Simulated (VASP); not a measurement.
# Dynamics of TiPt3 at finite temperature

How do the atoms of TiPt3 move at these temperatures? The start is a cell from a database of measured crystal structures.

Program: VASP 6.6.1. Level of theory: LDA; plane waves and PAW (Pt, Ti). Results are calculated unless marked as measured.

Report form: the programs' logs are mostly left out.

The database entry behind the starting cell is an old determination (1943), so it need not match the best structure at ambient conditions.

### Step 1. The starting structure

It takes space group Pm-3m (No. 221, cubic). The conventional cell has a = 3.897 Å, b = 3.897 Å, c = 3.897 Å, α = 90.00°, β = 90.00°, γ = 90.00°. Nearest to Pt lie 8 Pt at 2.76 Å and 4 Ti at 2.76 Å. Ti has 12 Pt at 2.76 Å nearest. Farther neighbours are not listed.

Structure file:

```cif
data_structure
_symmetry_space_group_name_H-M 'P 1'
_symmetry_Int_Tables_number 1
_cell_length_a 3.8970
_cell_length_b 3.8970
_cell_length_c 3.8970
_cell_angle_alpha 90.000
_cell_angle_beta 90.000
_cell_angle_gamma 90.000
_cell_volume 59.18
loop_
_atom_site_label
_atom_site_type_symbol
_atom_site_fract_x
_atom_site_fract_y
_atom_site_fract_z
_atom_site_occupancy
Pt1 Pt 0.50000 0.50000 0.00000 1
Pt2 Pt 0.50000 0.00000 0.50000 1
Pt3 Pt 0.00000 0.50000 0.50000 1
Ti4 Ti 0.00000 0.00000 0.00000 1
```

### Step 2. Relax the host

First cell and atoms are relaxed at a raised cutoff, so that later runs start from this functional's own cell.

INCAR

```
SYSTEM = TiPt3
PREC = Accurate
ENCUT = 350
EDIFF = 1E-06
NELM = 120
ISMEAR = 1
SIGMA = 0.15
LREAL = .FALSE.
ALGO = Normal
GGA = CA
NBANDS = 23
LASPH = .TRUE.
LORBIT = 11
LWAVE = .FALSE.
LCHARG = .FALSE.
KPAR = 4
IBRION = 2
NSW = 40
ISIF = 3
EDIFFG = -0.02
POTIM = 0.4
```

POSCAR

```
TiPt3
1.0
    3.8970000000      0.0000000000      0.0000000000
    0.0000000000      3.8970000000      0.0000000000
    0.0000000000      0.0000000000      3.8970000000
Pt Ti
3 1
Direct
    0.5000000000      0.5000000000      0.0000000000
    0.5000000000      0.0000000000      0.5000000000
    0.0000000000      0.5000000000      0.5000000000
    0.0000000000      0.0000000000      0.0000000000
```

KPOINTS

```
Automatic mesh
0
Gamma
6 6 6
0 0 0
```

The projector-augmented-wave data sets are Pt and Ti (LDA family, release 64).

Command:

```sh
> mpirun -np 4 vasp_std
```

Wall time 18 s (4 MPI ranks of AMD EPYC 7R43, shared host); peak memory 0.42 GiB.

The k-mesh is coarse for a metal. The data set Ti keeps the semicore shell frozen, which is cheaper and a little less accurate. The run keeps the 48 symmetry operations of its start, so it cannot find a distortion of lower symmetry.

Relaxation path:

| step | energy less that of the first step (eV) | largest force (eV/Å) | pressure (GPa) | volume (Å³) |
| --- | --- | --- | --- | --- |
| 1 | 0.0000 | 0.0000 | -5.65 | 59.18 |
| 2 | 0.0698 | 0.0000 | 13.13 | 55.68 |
| 3 | -0.0214 | 0.0000 | -0.09 | 58.01 |

| conventional cell, symmetrised | before | after | change |
| --- | --- | --- | --- |
| a (Å) | 3.897 | 3.871 | -0.7 % |
| b (Å) | 3.897 | 3.871 | -0.7 % |
| c (Å) | 3.897 | 3.871 | -0.7 % |
| volume (Å³/atom) | 14.80 | 14.50 | -2.0 % |

The relaxed structure:

```cif
data_structure
_symmetry_space_group_name_H-M 'P 1'
_symmetry_Int_Tables_number 1
_cell_length_a 3.8711
_cell_length_b 3.8711
_cell_length_c 3.8711
_cell_angle_alpha 90.000
_cell_angle_beta 90.000
_cell_angle_gamma 90.000
_cell_volume 58.01
loop_
_atom_site_label
_atom_site_type_symbol
_atom_site_fract_x
_atom_site_fract_y
_atom_site_fract_z
_atom_site_occupancy
Pt1 Pt 0.50000 0.50000 0.00000 1
Pt2 Pt 0.50000 0.00000 0.50000 1
Pt3 Pt 0.00000 0.50000 0.50000 1
Ti4 Ti 0.00000 0.00000 0.00000 1
```

Numbers from this step:

| Quantity | Value |
| --- | --- |
| electronic cycles | 40 |
| electrons | 34 |
| free energy (TOTEN) | -34.53 eV |
| energy at zero smearing | -34.54 eV |
| Fermi energy | 10.58 eV |
| labelled metallic, from the levels on this mesh | yes |

The run ended after 3 ionic steps, 0.021 eV below its first step, once forces and stress met EDIFFG = -0.02.

### Step 3. Molecular dynamics

System of this step: TiPt3. It takes space group Pm-3m (No. 221, cubic). The conventional cell has a = 3.871 Å, b = 3.871 Å, c = 3.871 Å, α = 90.00°, β = 90.00°, γ = 90.00°. Nearest to Pt lie 4 Ti at 2.74 Å and 8 Pt at 2.74 Å. Nearest to Ti lie 12 Pt at 2.74 Å. Farther neighbours are not listed.

Few k-points, a looser threshold and, at fixed cell, a modest cutoff make many steps affordable, at some cost in the accuracy of forces and more in that of pressure. The electronic smearing is set to the highest ionic temperature of the stage, and to no less than 300 K.

INCAR

```
SYSTEM = TiPt3
PREC = Normal
ENCUT = 220
EDIFF = 1E-04
NELM = 120
ISMEAR = -1
SIGMA = 0.1034
LREAL = Auto
ALGO = VeryFast
GGA = CA
NBANDS = 160
LASPH = .TRUE.
LWAVE = .FALSE.
LCHARG = .FALSE.
KPAR = 4
IBRION = 0
NSW = 150
POTIM = 2
TEBEG = 1200
TEEND = 1200
ISYM = 0
ISIF = 2
NELMIN = 4
MAXMIX = 40
NBLOCK = 1
RANDOM_SEED = 482577 0 0
NWRITE = 1
MDALGO = 5
CSVR_PERIOD = 20
```

POSCAR

```
TiPt3
1.0
    7.7422017320      0.0000000000      0.0000000000
    0.0000000000      7.7422017320      0.0000000000
    0.0000000000      0.0000000000      7.7422017320
Pt Ti
24 8
Direct
    0.2500000000      0.2500000000      0.0000000000
    0.2500000000      0.2500000000      0.5000000000
    0.2500000000      0.7500000000      0.0000000000
    0.2500000000      0.7500000000      0.5000000000
    0.7500000000      0.2500000000      0.0000000000
    0.7500000000      0.2500000000      0.5000000000
    0.7500000000      0.7500000000      0.0000000000
    0.7500000000      0.7500000000      0.5000000000
    0.2500000000      0.0000000000      0.2500000000
    0.2500000000      0.0000000000      0.7500000000
    0.2500000000      0.5000000000      0.2500000000
    0.2500000000      0.5000000000      0.7500000000
    0.7500000000      0.0000000000      0.2500000000
    0.7500000000      0.0000000000      0.7500000000
    0.7500000000      0.5000000000      0.2500000000
    0.7500000000      0.5000000000      0.7500000000
    0.0000000000      0.2500000000      0.2500000000
    0.0000000000      0.2500000000      0.7500000000
    0.0000000000      0.7500000000      0.2500000000
    0.0000000000      0.7500000000      0.7500000000
    0.5000000000      0.2500000000      0.2500000000
    0.5000000000      0.2500000000      0.7500000000
    0.5000000000      0.7500000000      0.2500000000
    0.5000000000      0.7500000000      0.7500000000
    0.0000000000      0.0000000000      0.0000000000
    0.0000000000      0.0000000000      0.5000000000
    0.0000000000      0.5000000000      0.0000000000
    0.0000000000      0.5000000000      0.5000000000
    0.5000000000      0.0000000000      0.0000000000
    0.5000000000      0.0000000000      0.5000000000
    0.5000000000      0.5000000000      0.0000000000
    0.5000000000      0.5000000000      0.5000000000
```

KPOINTS

```
Automatic mesh
0
Monkhorst-Pack
2 2 2
0 0 0
```

Command:

```sh
> mpirun -np 4 vasp_std
```

It took 32 min on 4 MPI ranks; peak memory 0.96 GiB.

Rows from the run:

| time (fs) | T (K) | potential (meV/atom) |
| --- | --- | --- |
| 2.0 | 1200 | 0.0 |
| 22.0 | 812 | 45.1 |
| 42.0 | 589 | 129.9 |
| 62.0 | 872 | 152.1 |
| 82.0 | 1118 | 153.1 |
| 102.0 | 900 | 186.7 |
| 122.0 | 1083 | 200.6 |
| 142.0 | 997 | 200.2 |
| 160.0 | 1243 | 170.4 |
| 180.0 | 1381 | 135.1 |
| 200.0 | 1424 | 154.9 |
| 220.0 | 1463 | 163.4 |
| 240.0 | 1453 | 159.8 |
| 260.0 | 1376 | 174.6 |
| 280.0 | 1071 | 169.7 |
| 300.0 | 1452 | 129.4 |

Mean square displacement at the end: Pt 0.023 Å², Ti 0.041 Å².

Positions (Å) and forces (eV/Å) at 300.0 fs:

```xyz
32
Lattice="7.742 0.000 0.000 0.000 7.742 0.000 0.000 0.000 7.742" Properties=species:S:1:pos:R:3:forces:R:3 pbc="T T T"
Pt    1.900    2.060    7.729    0.237   -1.223   -0.401
Pt    2.006    1.814    3.736   -1.174    1.152    1.950
Pt    1.823    5.898    0.072    1.199   -1.128   -0.348
Pt    2.038    5.720    3.957   -0.611   -0.356   -2.634
Pt    5.688    2.126    0.117    1.217   -1.419   -2.553
Pt    5.736    1.800    3.777    1.246    0.411    1.369
Pt    5.887    5.912    0.085   -0.406   -1.150   -1.856
Pt    5.833    5.811    3.846   -0.366    0.205    0.791
Pt    2.014    0.032    1.870   -0.342   -0.639   -0.226
Pt    1.880    7.610    5.758   -0.099    2.952    0.415
Pt    1.938    3.820    1.968   -0.002    1.162    0.104
Pt    1.844    3.853    5.809    1.074   -1.000   -0.063
Pt    5.881    7.634    1.956   -0.429    2.337   -0.256
Pt    5.793    7.690    5.817    0.171    0.064    0.082
Pt    6.021    3.926    1.952   -1.654   -0.293    0.446
Pt    5.729    4.025    5.725    0.118   -1.577    1.527
Pt    0.000    1.915    1.977    0.224   -0.431   -0.497
Pt    7.452    1.928    5.858    2.549    0.410   -0.078
Pt    0.039    5.788    2.058    1.544    0.658   -0.299
Pt    0.099    5.756    5.810   -2.397    0.465    0.329
Pt    3.981    1.984    1.942   -2.099   -0.791   -0.061
Pt    3.821    1.860    5.665    0.005    0.827    1.435
Pt    3.960    5.824    1.908   -1.518   -0.435    0.014
Pt    3.827    5.875    5.773    0.988   -1.034    0.909
Ti    0.033    7.704    7.702   -0.411    0.753    0.287
Ti    7.652    0.087    3.856    1.051   -0.536    0.098
Ti    7.724    3.844    0.034    0.462    0.115   -0.653
Ti    7.686    4.005    4.008    0.478   -1.260   -0.563
Ti    3.833    7.720    7.451    0.013    0.080    2.046
Ti    3.711    0.016    3.803    1.071   -0.581    0.501
Ti    3.876    3.824    0.264   -0.347    0.843   -1.631
Ti    4.091    3.713    3.850   -1.789    1.441   -0.201
```

Numbers from this step:

- electronic cycles: 746
- electrons: 272
- mean temperature over the second half: 1346 K
- mean potential energy over the second half: -8.474 eV/atom

Second half of the stage. Pair distribution g(r) against r; read off at these points:

| r (Å) | Pt-Pt | Pt-Ti | Ti-Ti |
| --- | --- | --- | --- |
| 0.04 | 0 | 0 | 0 |
| 0.30 | 0 | 0 | 0 |
| 0.64 | 0 | 0 | 0 |
| 0.90 | 0 | 0 | 0 |
| 1.16 | 0 | 0 | 0 |
| 1.41 | 0 | 0 | 0 |
| 1.76 | 0 | 0 | 0 |
| 2.01 | 0 | 0 | 0 |
| 2.27 | 0 | 0.126 | 0 |
| 2.61 | 3.98 | 5.07 | 0 |
| 2.70 | 4.92 | 5.92 | 0 |
| 2.87 | 2.75 | 3.87 | 0 |
| 3.13 | 0.121 | 0.271 | 0 |
| 3.39 | 0 | 0 | 0.093 |
| 3.73 | 0.968 | 0 | 3.52 |
| 3.90 | 1.53 | 0 | 3.17 |
| 3.99 | 1.10 | 0 | 3.46 |
| 4.24 | 0.098 | 0.026 | 0.098 |
| 4.59 | 1.74 | 2.76 | 0 |
| 4.67 | 2.80 | 3.93 | 0 |
| 4.84 | 2.05 | 3.03 | 0 |
| 5.10 | 0.242 | 0.402 | 0.436 |
| 5.36 | 1.17 | 0 | 3.25 |
| 5.44 | 1.77 | 0 | 3.83 |
| 5.70 | 0.494 | 0.084 | 2.06 |
| 5.96 | 1.01 | 1.50 | 0.05 |

Beyond half the shortest lattice vector, 3.9 Å, g(r) counts periodic images.

From every step, with the plain mean of all displacements taken off; figures from the saved frames alone differ a little. Table of mean square displacement by time:

| time (fs) | Pt (Å²) | Ti (Å²) |
| --- | --- | --- |
| 10 | 0.0012 | 0.007 |
| 20 | 0.0044 | 0.0232 |
| 30 | 0.0093 | 0.0425 |
| 40 | 0.0158 | 0.0547 |
| 50 | 0.024 | 0.0523 |
| 60 | 0.0323 | 0.0381 |
| 70 | 0.0401 | 0.023 |
| 80 | 0.0468 | 0.018 |
| 90 | 0.0518 | 0.0242 |
| 100 | 0.0549 | 0.0354 |
| 110 | 0.0563 | 0.0469 |
| 120 | 0.0566 | 0.0567 |
| 130 | 0.0557 | 0.0626 |
| 140 | 0.054 | 0.0635 |
| 150 | 0.0512 | 0.0573 |
| 160 | 0.0474 | 0.0454 |
| 170 | 0.043 | 0.035 |
| 180 | 0.0391 | 0.033 |
| 190 | 0.0358 | 0.0404 |
| 200 | 0.0335 | 0.0506 |
| 210 | 0.032 | 0.0562 |
| 220 | 0.0313 | 0.0548 |
| 230 | 0.031 | 0.0511 |
| 240 | 0.0307 | 0.0491 |
| 250 | 0.0303 | 0.0513 |
| 260 | 0.0298 | 0.0556 |
| 270 | 0.0288 | 0.0575 |
| 280 | 0.0271 | 0.0543 |
| 290 | 0.0249 | 0.047 |

### Step 4. Summary of results

| Quantity | Value |
| --- | --- |
| stage 1 (csvr, 1200 to 1200 K) | mean temperature over the second half 1346 K |

What this shows: Over the second half of the last stage the temperature averages 1346 K, against a target of 1200 K at its end. The stage lasts 298 fs, and over its second half the mean square displacements average 0.034 Å² for Pt and 0.049 Å² for Ti. In the last stage all atoms vibrate about fixed places. The run is short and the cell small, so averages carry sampling noise and a crystal can overheat past its melting point. The mean temperature lies 12 % over its target: the short run had not settled, so its averages are not those of equilibrium. Pair distances beyond half the cell's width count periodic images.

[Lines on the potential files, build, host, timing and source positions are cut from VASP's logs without a mark.]

[Logs are printed without paths, hosts, clocks, repeated set-up lines and the standing remarks that a program may print on its own settings, such as how far it seeks lower states.]

[Hosts, paths, dates, database ids (printed as entryN), source tags and the programs' standing remarks are cut or masked in the printed files.]

[Runs that stopped without an error message from VASP are left out.]
